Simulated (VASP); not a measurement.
# NbAg (C2/m) in VASP: notebook

Runs on NbAg. Level: PBEsol. Tasks: single point.

All numbers are computed with VASP 6.6.1; they aren't measurements. Logs are shortened: lines on timing, memory, paths and dates and some standing lists are left out, and cuts for length are marked.

### 1 The cell of the first run

Symmetry: C2/m, No. 12, monoclinic system. Conventional cell: a = 4.966 Å, b = 2.867 Å, c = 19.169 Å, α = 90.00°, β = 92.96°, γ = 90.00°. Ag (site symmetry m) has 9 Ag at 2.87 Å and 3 Nb at 2.93 to 2.97 Å within 3.8 Å. Within 3.8 Å of Ag (site symmetry m) lie 12 Ag at 2.86 to 2.87 Å. Nb (site symmetry m) has 10 Nb at 2.82 to 3.49 Å and 3 Ag at 2.93 to 2.97 Å within 3.7 Å. Nb (site symmetry m) has 14 Nb at 2.80 to 3.49 Å within 3.7 Å.

### 2 Single point, PBEsol

INCAR reads:

```
SYSTEM = NbAg
PREC     = Accurate       ! precision mode
ENCUT    = 520            ! plane-wave cutoff, eV
EDIFF    = 1E-7           ! SCF threshold, eV
ISMEAR   = 0              ! smearing method
SIGMA    = 0.1            ! smearing width, eV
LREAL    = .False.        ! projectors in reciprocal space
LASPH    = .True.         ! aspherical terms in the spheres
NELM     = 100            ! most SCF steps
ALGO     = Fast           ! electronic algorithm
ISIF     = 2              ! what is computed and relaxed
LWAVE    = .False.        ! write WAVECAR
LCHARG   = .True.         ! write CHGCAR
GGA      = PS             ! functional
LELF     = .True.         ! ELF
LVHAR    = .True.       
NBANDS   = 58             ! bands
```

KPOINTS reads:

```
regular mesh
0
Gamma
  12 12 2
  0 0 0
```

POSCAR reads:

```
NbAg
1.0
    2.8665574038     -0.0001999241     -0.0445571052
   -1.4334518412      2.4828114192      0.0000000000
   14.0530328336      8.1135222894     18.8555122181
Ag Nb
4 4
Direct
    0.4363506966      0.2181753483      0.0266483338
    0.3204252066      0.1602126033      0.1490342742
    0.2076390408      0.1038195204      0.2712430998
    0.0917135507      0.0458567754      0.3936290402
   -0.0348064425     -0.0174032212      0.5205192542
    0.1637693206      0.0818846603      0.6473356092
    0.3642949268      0.1821474634      0.7729417648
    0.5628706899      0.2814353449      0.8997581198
```

Potentials or basis: VASP PAW PBE potentials, release 64 (Ag, Nb_sv).

Run with:

```
cat potpaw_PBE.64/Ag/POTCAR potpaw_PBE.64/Nb_sv/POTCAR > POTCAR
mpirun -np 1 vasp_std > vasp.out
```

OUTCAR:

```text
SYSTEM = NbAg
   PREC = Accurate
   ENCUT = 520
   EDIFF = 1E-7
   ISMEAR = 0
   LREAL = .False.
   LASPH = .True.
   NELM = 100
   ISIF = 2
   GGA = PS

 ion  position               nearest neighbor table
   1  0.436  0.218  0.027-   2 2.87   2 2.87   2 2.87   8 2.93   8 2.93   8 2.97
   2  0.320  0.160  0.149-   3 2.86   3 2.86   1 2.87   1 2.87   1 2.87   3 2.87
   3  0.208  0.104  0.271-   2 2.86   2 2.86   4 2.87   4 2.87   4 2.87   2 2.87
   4  0.092  0.046  0.394-   3 2.87   3 2.87   3 2.87   5 2.93   5 2.93   5 2.97
   5  0.965  0.983  0.521-   6 2.82   6 2.82   4 2.93   4 2.93   4 2.97
   6  0.164  0.082  0.647-   7 2.80   7 2.80   5 2.82   5 2.82
   7  0.364  0.182  0.773-   6 2.80   6 2.80   8 2.82   8 2.82
   8  0.563  0.281  0.900-   7 2.82   7 2.82   1 2.93   1 2.93   1 2.97

  LATTYP: Found a base centered monoclinic cell.
 ALAT       =     4.9656228386
 B/A-ratio  =     0.5773502692
 C/A-ratio  =     3.8603876005
 COS(beta)  =    -0.0516023571

  Lattice vectors:

 A1 = (  -2.8665574038,   0.0001999241,   0.0445571052)
 A2 = (  -1.4331055626,  -2.4826114951,   0.0445571052)
 A3 = (   1.1540439344,   0.6662875764,  19.1228548493)

Analysis of symmetry for initial positions (statically):
=====================================================================
 Subroutine PRICEL returns:
 Original cell was already a primitive cell.

 Routine SETGRP: Setting up the symmetry group for a
 base centered monoclinic supercell.

 Subroutine GETGRP returns: Found  4 space group operations
 (whereof  2 operations were pure point group operations)
 out of a pool of  4 trial point group operations.

The static configuration has the point symmetry C_1h.
 The point group associated with its full space group is C_2h.

Analysis of symmetry for dynamics (positions and initial velocities):
=====================================================================
 Subroutine PRICEL returns:
 Original cell was already a primitive cell.

 Routine SETGRP: Setting up the symmetry group for a
 base centered monoclinic supercell.

 Subroutine GETGRP returns: Found  4 space group operations
 (whereof  2 operations were pure point group operations)
 out of a pool of  4 trial point group operations.

The dynamic configuration has the point symmetry C_1h.
 The point group associated with its full space group is C_2h.

 Subroutine INISYM returns: Found  4 space group operations
 (whereof  2 operations are pure point group operations),
 and found     1 'primitive' translations

----------------------------------------------------------------------------------------

                                     Primitive cell

  volume of cell :     136.2644

  direct lattice vectors                    reciprocal lattice vectors
     2.866557404 -0.000199924 -0.044557105     0.343557617  0.198353083 -0.341405132
    -1.433451841  2.482811419  0.000000000    -0.002625376  0.401253451 -0.170702566
    14.053032834  8.113522289 18.855512218     0.000811855  0.000468724  0.052228121

  length of vectors
     2.866903683  2.866903682 24.876641991     0.523386326  0.436062599  0.052236534

  position of ions in fractional coordinates (direct lattice)
     0.436350697  0.218175348  0.026648334
     0.320425207  0.160212603  0.149034274
     0.207639041  0.103819520  0.271243100
     0.091713551  0.045856775  0.393629040
     0.965193558  0.982596779  0.520519254
     0.163769321  0.081884660  0.647335609
     0.364294927  0.182147463  0.772941765
     0.562870690  0.281435345  0.899758120

  ion indices of the primitive-cell ions
   primitive index   ion index
                 1           1
                 2           2
                 3           3
                 4           4
                 5           5
                 6           6
                 7           7
                 8           8

----------------------------------------------------------------------------------------

 KPOINTS: regular mesh

Automatic generation of k-mesh.
 Grid dimensions read from file:
 generate k-points for:   12   12    2

 Generating k-lattice:

  Cartesian coordinates                     Fractional coordinates (reciprocal lattice)
     0.028629801  0.016529424 -0.028450428     0.083333333  0.000000000  0.000000000
    -0.000218781  0.033437788 -0.014225214     0.000000000  0.083333333  0.000000000
     0.000405927  0.000234362  0.026114061     0.000000000  0.000000000  0.500000000

  Length of vectors
     0.043615527  0.036338550  0.026118267

  Shift w.r.t. Gamma in fractional coordinates (k-lattice)
     0.000000000  0.000000000  0.000000000

 Subroutine IBZKPT returns following result:
 ===========================================

 Found     86 irreducible k-points:

 Following reciprocal coordinates:
            Coordinates               Weight
  0.000000  0.000000  0.000000      1.000000
  0.083333 -0.000000  0.000000      2.000000
  0.166667 -0.000000 -0.000000      2.000000
  0.250000 -0.000000 -0.000000      2.000000
  0.333333 -0.000000 -0.000000      2.000000
  0.416667 -0.000000  0.000000      2.000000
[... 16 lines left out ...]
  0.166667  0.250000 -0.000000      4.000000
  0.250000  0.250000  0.000000      4.000000
 [... further k-points ...]
   k-points           NKPTS =     86   k-points in BZ     NKDIM =     86   number of bands    NBANDS=     58
   number of dos      NEDOS =    301   number of ions     NIONS =      8
   total plane-waves  NPLWV = 110592
   dimension x,y,z NGX =    24 NGY =   24 NGZ =  192
   dimension x,y,z NGXF=    48 NGYF=   48 NGZF=  384
   ions per type =               4   4
   NGX,Y,Z   is equivalent  to a cutoff of  13.92, 13.92, 12.83 a.u.
   NGXF,Y,Z  is equivalent  to a cutoff of  27.83, 27.83, 25.66 a.u.
 SYSTEM =  NbAg
   PREC   = accura    normal or accurate (medium, high low for compatibility)
   ISTART =      0    job   : 0-new  1-cont  2-samecut
   ICHARG =      2    charge: 1-file 2-atom 10-const
   ISPIN  =      1    spin polarized calculation?
   LNONCOLLINEAR =      F non collinear calculations
   LSORBIT =      F    spin-orbit coupling
   LASPH  =      T    aspherical Exc in radial PAW
   ENCUT  =  520.0 eV  38.22 Ry    6.18 a.u.   5.33  5.33 46.25*2*pi/ulx,y,z
   NELM   =    100;   NELMIN=  2; NELMDL= -5     # of ELM steps
   EDIFF  = 0.1E-06   stopping-criterion for ELM
   LREAL  =      F    real-space projection
   EDIFFG = 0.1E-05   stopping-criterion for IOM
   NSW    =      0    number of steps for IOM
   IBRION =     -1    ionic relax: 0-MD 1-quasi-New 2-CG
   NFREE  =      0    steps in history (QN), initial steepest desc. (CG)
   ISIF   =      2    stress and relaxation
   ISYM   =      2    0-nonsym 1-usesym 2-fastsym
   POTIM  = 0.5000    time-step for ionic-motion
   TEBEG  =    0.0;   TEEND  =   0.0 temperature during run
   PSTRESS=    0.0 pullay stress
   NELECT =      96.0000    total number of electrons
   NUPDOWN=      -1.0000    fix difference up-down
   EMIN   =  10.00;   EMAX   =-10.00  energy-range for DOS
   EFERMI =   0.00;   METHOD = LEGACY
   ISMEAR =     0;   SIGMA  =   0.10  broadening in eV -4-tet -1-fermi 0-gaus
   EFERMI_NEDOS =   21; number of points for ismear=-14 and -15
   IALGO  =     68    algorithm
   IMIX   =      4    mixing-type and parameters
     AMIX     =   0.40;   BMIX     =  1.00
     AMIX_MAG =   1.60;   BMIX_MAG =  1.00
  volume/ion in A,a.u.               =      17.03       114.94
  Fermi-wavevector in a.u.,A,eV,Ry     =   1.456703  2.752770 28.871349  2.121984
  Thomas-Fermi vector in A             =   2.573590
   LORBIT       =      0    0 simple, 1 ext, 2 COOP (PROOUT), +10 PAW based schemes
   GGA     = PS    functional components
   LHFCALC =     F    Hartree Fock is set to
   AEXX    =    0.0000 exact exchange contribution
   IVDW    =     0    specifies the selected vdW correction
   LEPSILON=     F    determine dielectric tensor
   LRPA    =     F    only Hartree local field effects (RPA)
 non-spin polarized calculation
 RMM-DIIS sequential band-by-band and
 Gauss-broadening in eV      SIGMA  =   0.10
  energy-cutoff  :      520.00
  volume of cell :      136.26
 maximum number of plane-waves:      3708
 NGX is ok and might be reduce to    24
   NGX = 11   NGY = 11   NGZ = 93

 number of electron      96.0000000 magnetization

 Free energy of the ion-electron system (eV)
  ---------------------------------------------------
  ext. energy  EPLUGINS =         0.00000000
  ---------------------------------------------------
  free energy    TOTEN  =       -56.15550257 eV

  energy without entropy =      -56.12971915  energy(sigma->0) =      -56.14261086

 E-fermi :  10.2718     XC(G=0): -12.6839

 val. band max:       10.2675376666   @ k =   0.5000  -0.0000   0.5000
 cond. band min:      10.2724359801   @ k =   0.2500   0.0833   0.0000
 fundamental gap:      0.0048983135
 Fermi energy:        10.2717793095

 k-point     1 :       0.0000    0.0000    0.0000
  band No.  band energies     occupation
      1     -44.3712      2.00000
      2     -44.3562      2.00000
      3     -44.2017      2.00000
      4     -44.0713      2.00000
      5     -21.0528      2.00000
      6     -20.7333      2.00000
[... 50 lines left out ...]
     57      11.6410      0.00000
     58      13.0071      0.00000

 k-point     2 :       0.0833   -0.0000    0.0000
  band No.  band energies     occupation
      1     -44.3571      2.00000
      2     -44.3424      2.00000
      3     -44.1881      2.00000
      4     -44.0586      2.00000
      5     -21.0324      2.00000
      6     -20.7175      2.00000
[... 50 lines left out ...]
     57      11.7183      0.00000
     58      13.5280      0.00000

 k-point     3 :       0.1667   -0.0000   -0.0000
  band No.  band energies     occupation
      1     -44.3185      2.00000
      2     -44.3047      2.00000
      3     -44.1506      2.00000
      4     -44.0238      2.00000
      5     -20.9763      2.00000
      6     -20.6742      2.00000
[... 1216 lines left out ...]
      3     -44.0209      2.00000
      4     -43.9316      2.00000
      5     -20.8026      2.00000
      6     -20.7598      2.00000
[... 50 lines left out ...]
     57      13.5088      0.00000
     58      15.1253      0.00000

 k-point    24 :       0.2500    0.2500    0.0000
  band No.  band energies     occupation
      1     -44.1450      2.00000
      2     -44.1410      2.00000
      3     -43.9865      2.00000
      4     -43.9015      2.00000
      5     -20.8069      2.00000
      6     -20.7886      2.00000
[... 50 lines left out ...]
     57      14.0598      0.00000
     58      14.5082      0.00000

 [... further k-points ...]
[... 5 lines left out ...]
  --------------------------------------------------------------------------------------
  -------------------------------------------------------------------------------------
  Total        0.6842807      4.5151820     -0.2537285     -3.3176578     -0.0268297     -0.0464711
  in kB        8.0456731     53.0888542     -2.9833034    -39.0085391     -0.3154596     -0.5464004
  external PRESSURE =      19.3837413 kB  Pullay stress =       0.0000000 kB

 VOLUME and BASIS-vectors are now :
 -----------------------------------------------------------------------------
  energy-cutoff  :      520.00
  volume of cell :      136.26
      direct lattice vectors                 reciprocal lattice vectors
     2.866557404 -0.000199924 -0.044557105     0.343557617  0.198353083 -0.341405132
    -1.433451841  2.482811419  0.000000000    -0.002625376  0.401253451 -0.170702566
    14.053032834  8.113522289 18.855512218     0.000811855  0.000468724  0.052228121

 POSITION                                       TOTAL-FORCE (eV/Angst)
 -----------------------------------------------------------------------------------
      1.31257      0.75781      0.48303         0.001214      0.000701     -0.000597
      2.78324      1.60691      2.79584        -0.000839     -0.000484     -0.002634
      4.25818      2.45846      5.10518         0.000839      0.000484      0.002634
      5.72885      3.30755      7.41799        -0.001214     -0.000701      0.000597
      8.67315      6.66265      9.77165         0.013258      0.007655      0.002198
      9.44911      5.45544     12.19855        -0.014426     -0.008329     -0.002428
     11.64535      6.72345     14.55798         0.014426      0.008329      0.002428
     13.85441      7.99885     16.94032        -0.013258     -0.007655     -0.002198
 -----------------------------------------------------------------------------------
    total drift:                                0.000008      0.000005     -0.000013

  FREE ENERGIE OF THE ION-ELECTRON SYSTEM (eV)
  ---------------------------------------------------
  free  energy   TOTEN  =       -56.1555025722 eV

  energy  without entropy=      -56.1297191475  energy(sigma->0) =      -56.14261086
```

Wall time 52 min (1 thread of Intel Xeon Platinum 8488C (Sapphire Rapids), shared host); peak memory 0.68 GiB.

What came out:

```
Free energy            : -56.1555 eV
Pressure               : 1.9 GPa
Largest force          : 0.017 eV/Å
Band gap on the k mesh : zero (bands 48 and 49 overlap by 1.91 eV)
```

Forces in eV/Å, atoms in the order of the input:
```
Ag   0.001  0.001 -0.001
Ag  -0.001  0.000 -0.003
Ag   0.001  0.000  0.003
Ag  -0.001 -0.001  0.001
Nb   0.013  0.008  0.002
Nb  -0.014 -0.008 -0.002
Nb   0.014  0.008  0.002
Nb  -0.013 -0.008 -0.002
```

Stress tensor (GPa, compression positive):
```
 0.80 -3.90 -0.05
-3.90  5.31 -0.03
-0.05 -0.03 -0.30
```

Caveat: the stress differs along the axes, from -0 to 5 GPa; the PAW data sets were made with another functional, which shifts forces and pressure a little.

### 3 Single point, PBEsol

This run uses another cell than the first one, of 16.98 Å³/atom.

INCAR reads:

```
SYSTEM = NbAg
PREC = Accurate ; ENCUT = 520
EDIFF = 1E-6 ; ISMEAR = 0
SIGMA = 0.1 ; LREAL = .FALSE.
LASPH = .TRUE. ; NELM = 100
ALGO = Fast ; ISIF = 2
LWAVE = .FALSE. ; LCHARG = .FALSE.
GGA = PS ; NBANDS = 58
```

KPOINTS reads:

```
regular mesh
0
G
  12 12 2
  0 0 0
```

POSCAR reads:

```
NbAg
1.0
    2.8669036825      0.0000000000      0.0000000000
   -1.4334518412      2.4828114192      0.0000000000
   14.3520150683      8.2861397631     19.0884679020
Ag Nb
4 4
Direct
    0.4918280152      0.2459140076      0.0261938256
    0.3399640875      0.1699820438      0.1488237332
    0.1881001598      0.0940500799      0.2714536408
    0.0362362322      0.0181181161      0.3940835484
    0.0362362322      0.0181181161      0.5190835484
    0.1881001598      0.0940500799      0.6464536408
    0.3399640875      0.1699820438      0.7738237332
    0.4918280152      0.2459140076      0.9011938256
```

Potentials or basis: VASP PAW PBE potentials, release 64 (Ag, Nb_sv).

Run with:

```
cat potpaw_PBE.64/Ag/POTCAR potpaw_PBE.64/Nb_sv/POTCAR > POTCAR
mpirun -np 1 vasp_std > vasp.out
```

It took 41 min on 1 thread of Intel Xeon Platinum 8488C (Sapphire Rapids), shared host; peak memory 0.67 GiB.

The run converged. Its results:

- Free energy: -56.0621 eV
- Pressure: 2.5 GPa
- Largest force: 0.401 eV/Å
- Band gap on the k mesh: zero (bands 48 and 49 overlap by 2.03 eV)

Forces on the atoms (eV/Å):
```
Ag  -0.138 -0.080  0.307
Ag  -0.013 -0.008  0.026
Ag   0.013  0.008 -0.026
Ag   0.138  0.080 -0.307
Nb  -0.152 -0.087  0.361
Nb   0.004  0.002  0.105
Nb  -0.004 -0.002 -0.105
Nb   0.152  0.087 -0.361
```

Stress tensor (GPa, compression positive):
```
 0.33 -4.99 -0.84
-4.99  6.10 -0.48
-0.84 -0.48  1.16
```

Levels at points of the mesh, in eV from the Fermi level:
```csv
k point,band 46,band 47,band 48,band 49,band 50,band 51
"(0.00, 0.00, 0.00)",-0.85,-0.61,0.04,0.34,0.46,0.47
"(0.50, 0.00, 0.00)",0.18,0.57,0.79,1.02,1.16,1.32
"(0.00, 0.50, 0.00)",-0.06,0.57,0.69,1.20,1.27,1.89
"(0.00, 0.00, 0.50)",-1.02,-0.30,0.04,0.33,0.34,0.47
"(0.50, 0.00, 0.50)",0.22,0.60,0.79,0.86,1.27,1.28
"(0.00, 0.50, 0.50)",-0.23,0.40,0.96,1.05,1.32,1.89
```

Caveat: the stress differs along the axes, from 0 to 6 GPa; the PAW data sets were made with another functional, which shifts forces and pressure a little.
